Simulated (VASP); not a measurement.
**Sr2Re: structure and properties in VASP**

What structure does Sr2Re take at this level, and what are its properties? The steps: rough relaxation of the start cell, relaxing cell and atoms (BEEF-vdW), second relaxation, single point with fields (BEEF-vdW), band structure (BEEF-vdW), total and projected DOS (BEEF-vdW), core levels (BEEF-vdW), zone-centre phonons (BEEF-vdW) and bands along the symmetry lines (BEEF-vdW + SOC). The cell is invented: other elements were put on sites of a known structure type. It may not be a known or stable phase. Left out of this account: 1 further run (relaxation: it shows nothing beyond the runs told).

Program: VASP 6.6.1. Level of theory: BEEF-vdW; plane waves and PAW (Sr_sv, Re), in the first sound run; inputs show where later runs differ. Results are calculated unless marked as measured.

The database entry behind the starting cell is an old determination (1945), so it need not match the best structure at ambient conditions.

### Step 1. Starting point

Before any relaxation, the start is as follows. Symmetry: F-43m, No. 216, cubic system. Conventional cell: a = 6.599 Å, b = 6.599 Å, c = 6.599 Å, α = 90.00°, β = 90.00°, γ = 90.00°. Sr has 4 Re at 2.86 Å and 4 Sr at 2.86 Å nearest. Nearest to Sr lie 4 Sr at 2.86 Å. Nearest to Re lie 4 Sr at 2.86 Å. Farther neighbours are not listed.

### Step 2. Rough relaxation of the start cell

The start is only an estimate, so a cheap relaxation brings it near a minimum before any careful run. BEEF-vdW is fitted to surface and molecular data. LUSE_VDW switches on a nonlocal correlation term for dispersion.

INCAR reads:

```
SYSTEM = Sr2Re
PREC = Normal
ENCUT = 400
EDIFF = 1E-05
NELM = 60
ISMEAR = 1
SIGMA = 0.2
LREAL = .FALSE.
ALGO = Fast
GGA = BF
LUSE_VDW = .TRUE.
ZAB_VDW = -1.8867
LASPH = .TRUE.
NBANDS = 19
LORBIT = 11
LWAVE = .FALSE.
LCHARG = .FALSE.
IBRION = 2
NSW = 40
ISIF = 3
EDIFFG = -0.04
```

POSCAR reads:

```
Sr2Re
1.0
    0.0000000000      3.2995233600      3.2995233600
    3.2995233600      0.0000000000      3.2995233600
    3.2995233600      3.2995233600      0.0000000000
Sr Re
2 1
Direct
    0.2500000000      0.2500000000      0.2500000000
    0.5000000000      0.5000000000      0.5000000000
    0.0000000000      0.0000000000      0.0000000000
```

KPOINTS reads:

```
Automatic mesh
0
Gamma
4 4 4
0 0 0
```

Potentials, in the order of the species: Sr_sv and Re (PBE family, release 64).

Command:

```console
> mpirun -np 1 vasp_std
```

What it wrote:

```text
[banner, memory and clock lines left out]
running    1 mpi-ranks, on    1 nodes
 distrk:  each k-point on    1 cores,    1 groups
 distr:  one band on    1 cores,    1 groups

 POSCAR found type information on POSCAR SrRe
 POSCAR found :  2 types and       3 ions

     **************************************************************************
     Initializing libbeef V0.1.3 with the BEEF-vdW functional.
     **************************************************************************

|                                                                             |
|               ----> ADVICE to this user running VASP <----                  |
|                                                                             |
|     You have switched on vdW-DFT.                                           |
|     This routine was written and supplied by Jiri Klimes. We recommend      |
|     that you carefully read and cite the following publications:            |
|       J. Klimes, D.R. Bowler, A. Michelides                                 |
|          J. Phys.: Cond Matt. 22 022201 (2010)                              |
|       J. Klimes, D.R. Bowler, A. Michelides                                 |
|          Phys. Rev. B. 83, 195131 (2011)                                    |
|     and references therein.                                                 |
|                                                                             |

|                                                                             |
|               ----> ADVICE to this user running VASP <----                  |
|                                                                             |
|     You enforced a specific xc type in the INCAR file but a different       |
|     [... a line on the potential file left out ...]
|     I HOPE YOU KNOW WHAT YOU ARE DOING!                                     |
|                                                                             |

 LDA part: xc-table for (Slater+PW92), standard interpolation
 POSCAR, INCAR and KPOINTS ok, starting setup
 FFT: planning ... GRIDC
 FFT: planning ... GRID_SOFT
 FFT: planning ... GRID
 WAVECAR not read
 entering main loop
       N       E                     dE             d eps       ncg     rms          rms(c)
DAV:   1     0.127364032282E+03    0.12736E+03   -0.11911E+04   477   0.121E+03
DAV:   2     0.649818451188E+01   -0.12087E+03   -0.11812E+03   528   0.337E+02
DAV:   3    -0.808976480920E+00   -0.73072E+01   -0.71165E+01   528   0.654E+01
DAV:   4    -0.220383427808E+01   -0.13949E+01   -0.13900E+01   552   0.147E+01
DAV:   5    -0.224779688010E+01   -0.43963E-01   -0.42863E-01   448   0.256E+00    0.352E+01
RMM:   6    -0.199984720908E+01    0.24795E+00   -0.22533E-01   378   0.126E+01    0.202E+01
RMM:   7    -0.192908906508E+01    0.70758E-01   -0.35788E-01   425   0.581E+00    0.516E+00
RMM:   8    -0.193129998368E+01   -0.22109E-02   -0.34504E-01   443   0.516E+00    0.125E+00
RMM:   9    -0.193109877701E+01    0.20121E-03   -0.60436E-02   453   0.165E+00    0.936E-01
RMM:  10    -0.193146498641E+01   -0.36621E-03   -0.19056E-02   482   0.626E-01    0.503E-01
RMM:  11    -0.193079774977E+01    0.66724E-03   -0.64153E-03   418   0.905E-01    0.122E-01
RMM:  12    -0.193135528490E+01   -0.55754E-03   -0.53737E-03   450   0.322E-01    0.207E-01
RMM:  13    -0.193147925983E+01   -0.12397E-03   -0.21261E-03   409   0.331E-01    0.686E-02
RMM:  14    -0.193162219993E+01   -0.14294E-03   -0.15300E-03   368   0.221E-01    0.340E-02
RMM:  15    -0.193173132997E+01   -0.10913E-03   -0.91496E-04   368   0.238E-01    0.661E-02
RMM:  16    -0.193177926577E+01   -0.47936E-04   -0.72782E-04   319   0.204E-01    0.376E-02
RMM:  17    -0.193182794533E+01   -0.48680E-04   -0.50596E-04   328   0.215E-01    0.305E-02
RMM:  18    -0.193186911818E+01   -0.41173E-04   -0.43537E-04   329   0.217E-01    0.360E-02
RMM:  19    -0.193189461745E+01   -0.25499E-04   -0.29361E-04   307   0.168E-01    0.223E-02
RMM:  20    -0.193191815579E+01   -0.23538E-04   -0.25144E-04   307   0.193E-01    0.339E-02
RMM:  21    -0.193194026226E+01   -0.22106E-04   -0.23469E-04   315   0.198E-01    0.336E-02
RMM:  22    -0.193195318454E+01   -0.12922E-04   -0.15181E-04   296   0.211E-01    0.366E-02
RMM:  23    -0.193196373731E+01   -0.10553E-04   -0.11478E-04   272   0.179E-01    0.389E-02
RMM:  24    -0.193197434481E+01   -0.10608E-04   -0.11069E-04   281   0.185E-01    0.433E-02
RMM:  25    -0.193198235218E+01   -0.80074E-05   -0.85707E-05   282   0.151E-01
   1 F= -.19319824E+01 E0= -.19287306E+01  d E =-.193198E+01
 curvature:   0.00 expect dE= 0.000E+00 dE for cont linesearch  0.000E+00
 trial: gam= 0.00000 g(F)=  0.755E-45 g(S)=  0.252E+01 ort = 0.000E+00 (trialstep = 0.100E+01)
 search vector abs. value=  0.252E+01
 bond charge predicted
       N       E                     dE             d eps       ncg     rms          rms(c)
DAV:   1    -0.187033838845E+02   -0.16771E+02   -0.41190E+02   470   0.275E+02    0.764E+01
RMM:   2    -0.113347616479E+02    0.73686E+01   -0.38561E+01   422   0.654E+01    0.209E+01
RMM:   3    -0.584437920195E+01    0.54904E+01   -0.11256E+01   391   0.626E+01    0.339E+01
RMM:   4    -0.288892811802E+01    0.29555E+01   -0.12842E+01   439   0.311E+01    0.317E+01
RMM:   5    -0.329798738455E+01   -0.40906E+00   -0.65564E+00   463   0.152E+01    0.841E+00
RMM:   6    -0.260468549830E+01    0.69330E+00   -0.24519E+00   450   0.137E+01    0.325E+00
RMM:   7    -0.273448855157E+01   -0.12980E+00   -0.14485E+00   479   0.564E+00    0.249E+00
RMM:   8    -0.277997420005E+01   -0.45486E-01   -0.56825E-01   518   0.332E+00    0.250E+00
RMM:   9    -0.283006985069E+01   -0.50096E-01   -0.47143E-01   522   0.251E+00    0.338E+00
RMM:  10    -0.284528938241E+01   -0.15220E-01   -0.36524E-01   485   0.314E+00    0.119E+00
RMM:  11    -0.286698570986E+01   -0.21696E-01   -0.22453E-01   508   0.193E+00    0.846E-01
RMM:  12    -0.288490829966E+01   -0.17923E-01   -0.17470E-01   488   0.167E+00    0.927E-01
RMM:  13    -0.289412369750E+01   -0.92154E-02   -0.11778E-01   471   0.188E+00    0.907E-01
RMM:  14    -0.290378294045E+01   -0.96592E-02   -0.10362E-01   492   0.128E+00    0.940E-01
RMM:  15    -0.291003057521E+01   -0.62476E-02   -0.71485E-02   470   0.115E+00    0.942E-01
RMM:  16    -0.291446292653E+01   -0.44324E-02   -0.52060E-02   459   0.101E+00    0.971E-01
RMM:  17    -0.291782062164E+01   -0.33577E-02   -0.46546E-02   439   0.978E-01    0.692E-01
RMM:  18    -0.291866433935E+01   -0.84372E-03   -0.29435E-02   479   0.105E+00    0.159E-01
RMM:  19    -0.292124342729E+01   -0.25791E-02   -0.34045E-02   473   0.870E-01    0.201E-01
RMM:  20    -0.292169082371E+01   -0.44740E-03   -0.12057E-02   431   0.792E-01    0.150E-01
RMM:  21    -0.292331334563E+01   -0.16225E-02   -0.24093E-02   426   0.768E-01    0.143E-01
RMM:  22    -0.292288232139E+01    0.43102E-03   -0.33513E-03   403   0.727E-01    0.115E-01
RMM:  23    -0.292387742503E+01   -0.99510E-03   -0.17360E-02   385   0.699E-01    0.127E-01
RMM:  24    -0.292275050474E+01    0.11269E-02    0.29657E-03   384   0.701E-01    0.801E-02
RMM:  25    -0.292335120187E+01   -0.60070E-03   -0.13109E-02   388   0.673E-01    0.951E-02
RMM:  26    -0.292211427307E+01    0.12369E-02    0.51885E-03   382   0.647E-01    0.942E-02
RMM:  27    -0.292889580335E+01   -0.67815E-02   -0.75383E-02   371   0.638E-01    0.849E-02
RMM:  28    -0.293197114932E+01   -0.30753E-02   -0.41258E-02   372   0.623E-01    0.876E-02
RMM:  29    -0.293178811488E+01    0.18303E-03   -0.74651E-03   372   0.594E-01    0.828E-02
RMM:  30    -0.293027228594E+01    0.15158E-02    0.80774E-03   367   0.557E-01    0.844E-02
[...]
RMM:  49    -0.293618495491E+01   -0.12935E-02   -0.20979E-02   309   0.377E-01    0.670E-02
RMM:  50    -0.293381846344E+01    0.23665E-02    0.16447E-02   303   0.384E-01    0.560E-02
RMM:  51    -0.293467033154E+01   -0.85187E-03   -0.15726E-02   321   0.381E-01    0.526E-02
RMM:  52    -0.293266036188E+01    0.20100E-02    0.13016E-02   308   0.373E-01    0.440E-02
RMM:  53    -0.293564785725E+01   -0.29875E-02   -0.37309E-02   304   0.384E-01    0.429E-02
RMM:  54    -0.293470222207E+01    0.94564E-03    0.14652E-03   306   0.401E-01    0.439E-02
RMM:  55    -0.293616845352E+01   -0.14662E-02   -0.22441E-02   301   0.365E-01    0.468E-02
RMM:  56    -0.293404121665E+01    0.21272E-02    0.13962E-02   308   0.381E-01    0.503E-02
RMM:  57    -0.293519472094E+01   -0.11535E-02   -0.18864E-02   299   0.364E-01    0.477E-02
RMM:  58    -0.293346751636E+01    0.17272E-02    0.10057E-02   277   0.344E-01    0.570E-02
RMM:  59    -0.293597034531E+01   -0.25028E-02   -0.32521E-02   289   0.368E-01    0.588E-02
RMM:  60    -0.293471526153E+01    0.12551E-02    0.47272E-03   301   0.390E-01
|                                                                             |
|           W    W    AA    RRRRR   N    N  II  N    N   GGGG   !!!           |
|           W    W   A  A   R    R  NN   N  II  NN   N  G    G  !!!           |
|           W    W  A    A  R    R  N N  N  II  N N  N  G       !!!           |
|           W WW W  AAAAAA  RRRRR   N  N N  II  N  N N  G  GGG   !            |
|           WW  WW  A    A  R   R   N   NN  II  N   NN  G    G                |
|           W    W  A    A  R    R  N    N  II  N    N   GGGG   !!!           |
|                                                                             |
|     The electronic self-consistency was not achieved in the given           |
|     number of steps (NELM). The forces and other quantities evaluated       |
|     might not be reliable so examine the results carefully. If you find     |
|     spurious results, we suggest increasing NELM, if you were close to      |
|     convergence or switching to a different ALGO or adjusting the           |
|     density mixing parameters otherwise.                                    |
|                                                                             |

   2 F= -.29347153E+01 E0= -.29278541E+01  d E =-.100273E+01
[...]
3 F= -.30208188E+01 E0= -.30143358E+01  d E =-.108884E+01
[...]
4 F= -.30236369E+01 E0= -.30168956E+01  d E =-.109165E+01
 curvature:  -0.09 expect dE=-0.204E-03 dE for cont linesearch -0.204E-03
 ZBRENT: accuracy reached
 trial: gam= 0.00000 g(F)=  0.177E-45 g(S)=  0.229E-02 ort =-0.761E-01 (trialstep = 0.100E+01)
 search vector abs. value=  0.229E-02
 bond charge predicted
       N       E                     dE             d eps       ncg     rms          rms(c)
DAV:   1    -0.304370627990E+01   -0.20073E-01   -0.56821E-01   469   0.151E+01    0.125E+00
RMM:   2    -0.303493279195E+01    0.87735E-02   -0.41903E-02   386   0.407E+00    0.114E+00
RMM:   3    -0.302315281091E+01    0.11780E-01   -0.12604E-02   399   0.186E+00    0.313E-01
RMM:   4    -0.302317922844E+01   -0.26418E-04   -0.32048E-02   437   0.103E+00    0.551E-01
RMM:   5    -0.302346903535E+01   -0.28981E-03   -0.33367E-03   457   0.281E-01    0.385E-01
RMM:   6    -0.302353776469E+01   -0.68729E-04   -0.55689E-04   372   0.362E-01    0.301E-01
RMM:   7    -0.302374468136E+01   -0.20692E-03   -0.65318E-04   377   0.219E-01    0.190E-01
RMM:   8    -0.302377183718E+01   -0.27156E-04   -0.34731E-04   369   0.195E-01    0.156E-01
RMM:   9    -0.302380211762E+01   -0.30280E-04   -0.12027E-04   322   0.225E-01    0.173E-01
RMM:  10    -0.302377678982E+01    0.25328E-04   -0.72059E-05   293   0.204E-01    0.121E-01
RMM:  11    -0.302377618605E+01    0.60377E-06   -0.12181E-04   294   0.186E-01    0.539E-02
RMM:  12    -0.302378229760E+01   -0.61115E-05   -0.67722E-05   269   0.199E-01
   5 F= -.30237823E+01 E0= -.30169048E+01  d E =-.145399E-03
 trial-energy change:   -0.000145  1 .order   -0.001041   -0.002302    0.000220
 step:   0.9164(harm=  0.9164)  dis= 0.00000  next Energy=    -3.024688 (dE=-0.105E-02)
 reached required accuracy - stopping structural energy minimisation
```

The job ended after 4.2 min (1 MPI rank of AMD EPYC 7R43, shared host; peak memory 0.24 GiB).

Lines that name or quote the potential files are left out of all logs, and their timing lines are given in words.

OUTCAR, selected parts (step 2):

```text
ion  position               nearest neighbor table
   1  0.250  0.250  0.250-   3 2.86   3 2.86   3 2.86   2 2.86   2 2.86   2 2.86   3 2.86   2 2.86

  LATTYP: Found a face centered cubic cell.
 ALAT       =     6.5990467200

 Subroutine GETGRP returns: Found 24 space group operations
 (whereof 24 operations were pure point group operations)

The static configuration has the point symmetry T_d .

 Found      8 irreducible k-points:

   k-points           NKPTS =      8   k-points in BZ     NKDIM =      8   number of bands    NBANDS=     19

   dimension x,y,z NGX =    24 NGY =   24 NGZ =   24
   dimension x,y,z NGXF=    48 NGYF=   48 NGZF=   48

   ENCUT  =  400.0 eV  29.40 Ry    5.42 a.u.   7.61  7.61  7.61*2*pi/ulx,y,z

   NELECT =      27.0000    total number of electrons

 k-points in reciprocal lattice and weights: Automatic mesh
   0.00000000  0.00000000  0.00000000       0.016
   0.25000000  0.00000000  0.00000000       0.125
   0.50000000  0.00000000  0.00000000       0.062
   0.25000000  0.25000000  0.00000000       0.094
   0.50000000  0.25000000  0.00000000       0.375
  -0.25000000  0.25000000  0.00000000       0.188
   0.50000000  0.50000000  0.00000000       0.047
  -0.25000000  0.50000000  0.25000000       0.094

 average (electrostatic) potential at core
       1 -39.2104       2 -39.9770       3 -44.0548

 E-fermi :   2.1250

 k-point     1 :       0.0000    0.0000    0.0000
  band No.  band energies     occupation
    ...
     10       1.1299      2.00000
     11       1.1299      2.00000
     12       1.9136      2.06016
     13       1.9136      2.06016
     14       1.9136      2.06016
     15       4.0705     -0.00000
     16       4.0705     -0.00000
     17       4.0705     -0.00000
     18       6.0204     -0.00000
     19       6.0424     -0.00000

 k-point     2 :       0.2500    0.0000    0.0000
  band No.  band energies     occupation
    ...
     10       1.3846      2.00000
     11       1.3846      2.00000
     12       1.7439      2.02144
     13       2.0168      1.78382
     14       2.0168      1.78380
     15       3.0118     -0.00000
     16       3.6456     -0.00000
     17       3.6456     -0.00000
     18       5.3849     -0.00000
     19       5.5556     -0.00000

 k-point     3 :       0.5000    0.0000    0.0000
  band No.  band energies     occupation
    ...
     11       1.7727      2.03192
     12       1.7727      2.03192
     13       1.9049      2.06534
     14       2.0761      1.40071
     15       2.0761      1.40065
     16       3.2794     -0.00000
     17       3.2794     -0.00000
     18       4.9482     -0.00000
     19       4.9497     -0.00000

Total vdW correction in eV:      4.5542776

  Total        0.0208378      0.0208378      0.0208378      0.0000000      0.0000000     -0.0000000
  in kB        0.3355419      0.3355419      0.3355419      0.0000000      0.0000000     -0.0000000
  external PRESSURE =       0.3355419 kB  Pullay stress =       0.0000000 kB

  energy-cutoff  :      400.00
  volume of cell :       99.50
      direct lattice vectors                 reciprocal lattice vectors
    -0.000000000  3.677859427  3.677859427    -0.135948643  0.135948643  0.135948643
     3.677859427 -0.000000000  3.677859427     0.135948643 -0.135948643  0.135948643
     3.677859427  3.677859427  0.000000000     0.135948643  0.135948643 -0.135948643

 POSITION                                       TOTAL-FORCE (eV/Angst)
 -----------------------------------------------------------------------------------
      1.83893      1.83893      1.83893         0.000000      0.000000      0.000000
      3.67786      3.67786      3.67786         0.000000     -0.000000     -0.000000
      0.00000      0.00000      0.00000        -0.000000     -0.000000     -0.000000
 -----------------------------------------------------------------------------------
    total drift:                               -0.000001     -0.000001     -0.000001

  FREE ENERGIE OF THE ION-ELECTRON SYSTEM (eV)
  ---------------------------------------------------
  free  energy   TOTEN  =        -3.0237822976 eV

  energy  without entropy=       -3.0031499101  energy(sigma->0) =       -3.01690484

Total vdW correction in eV:      4.5544491

 reached required accuracy - stopping structural energy minimisation

 total charge
# of ion       s       p       d       tot
------------------------------------------
    1        2.079   5.698   0.380   8.157
    2        2.047   5.725   0.263   8.036
    3        0.618   0.087   4.770   5.475
--------------------------------------------------
tot          4.744  11.510   5.413  21.668

[... 3 further parts left out ...]
```

This run has no spin polarisation. Its electron count is odd, so without a moment it is a metal by construction. The k-mesh is coarse for a metal. This relaxation is a rough one on cheap settings, only to bring the start near its minimum. The PAW data sets were made with PBE, which is usual practice but a small mismatch for other functionals. After so large a change of volume the plane waves of the start cell no longer fit, so the final stress carries a basis-set error. The data set Re keeps the semicore shell frozen, which is cheaper and a little less accurate. The run keeps the 24 symmetry operations of its start, so it cannot find a distortion of lower symmetry.

Relaxation path:

| step | energy less that of the first step (eV) | largest force (eV/Å) | pressure (GPa) | volume (Å³) |
| --- | --- | --- | --- | --- |
| 1 | 0.0000 | 0.0000 | 16.13 | 71.84 |
| 2 | -1.0027 | 0.0000 | 0.20 | 99.93 |
| 3 | -1.0888 | 0.0000 | -0.48 | 101.92 |
| 4 | -1.0917 | 0.0000 | -0.35 | 100.56 |
| 5 | -1.0918 | 0.0000 | 0.03 | 99.50 |

| conventional cell, symmetrised | before | after | change |
| --- | --- | --- | --- |
| a (Å) | 6.599 | 7.356 | +11.5 % |
| b (Å) | 6.599 | 7.356 | +11.5 % |
| c (Å) | 6.599 | 7.356 | +11.5 % |
| volume (Å³/atom) | 23.95 | 33.17 | +38.5 % |

Final coordinates:

```
Sr Re
1.0
     0.00000    3.67786    3.67786
     3.67786    0.00000    3.67786
     3.67786    3.67786    0.00000
Sr Re
2 1
Direct
  0.25000 0.25000 0.25000
  0.50000 0.50000 0.50000
  0.00000 0.00000 0.00000
```

Numbers from this step:

- electrons: 27
- bands: 19
- irreducible k-points: 8
- symmetry operations: 24
- free energy (TOTEN): -3.024 eV
- energy at zero smearing: -3.017 eV
- Fermi energy: 2.125 eV
- pressure: 0.03355 GPa
- metallic: yes
- SCF cycles over all ionic steps: 128

It ends with forces that vanish by symmetry and a pressure of 0.03 GPa.

(Continued in part 2 of 5.)

[Lines on the potential files, build, host, timing and source positions are cut from VASP's logs without a mark.]

[Logs are printed without paths, hosts, clocks, repeated set-up lines and the standing remarks that a program may print on its own settings, such as how far it seeks lower states.]

[Hosts, paths, dates, database ids (printed as entryN), source tags and the programs' standing remarks are cut or masked in the printed files.]

[A measured line is paired with the nearest computed mode of its activity, which favours agreement.]

[In band tables of VASP the shares of atoms and orbitals are scaled to a sum of 1 inside the atoms' spheres.]
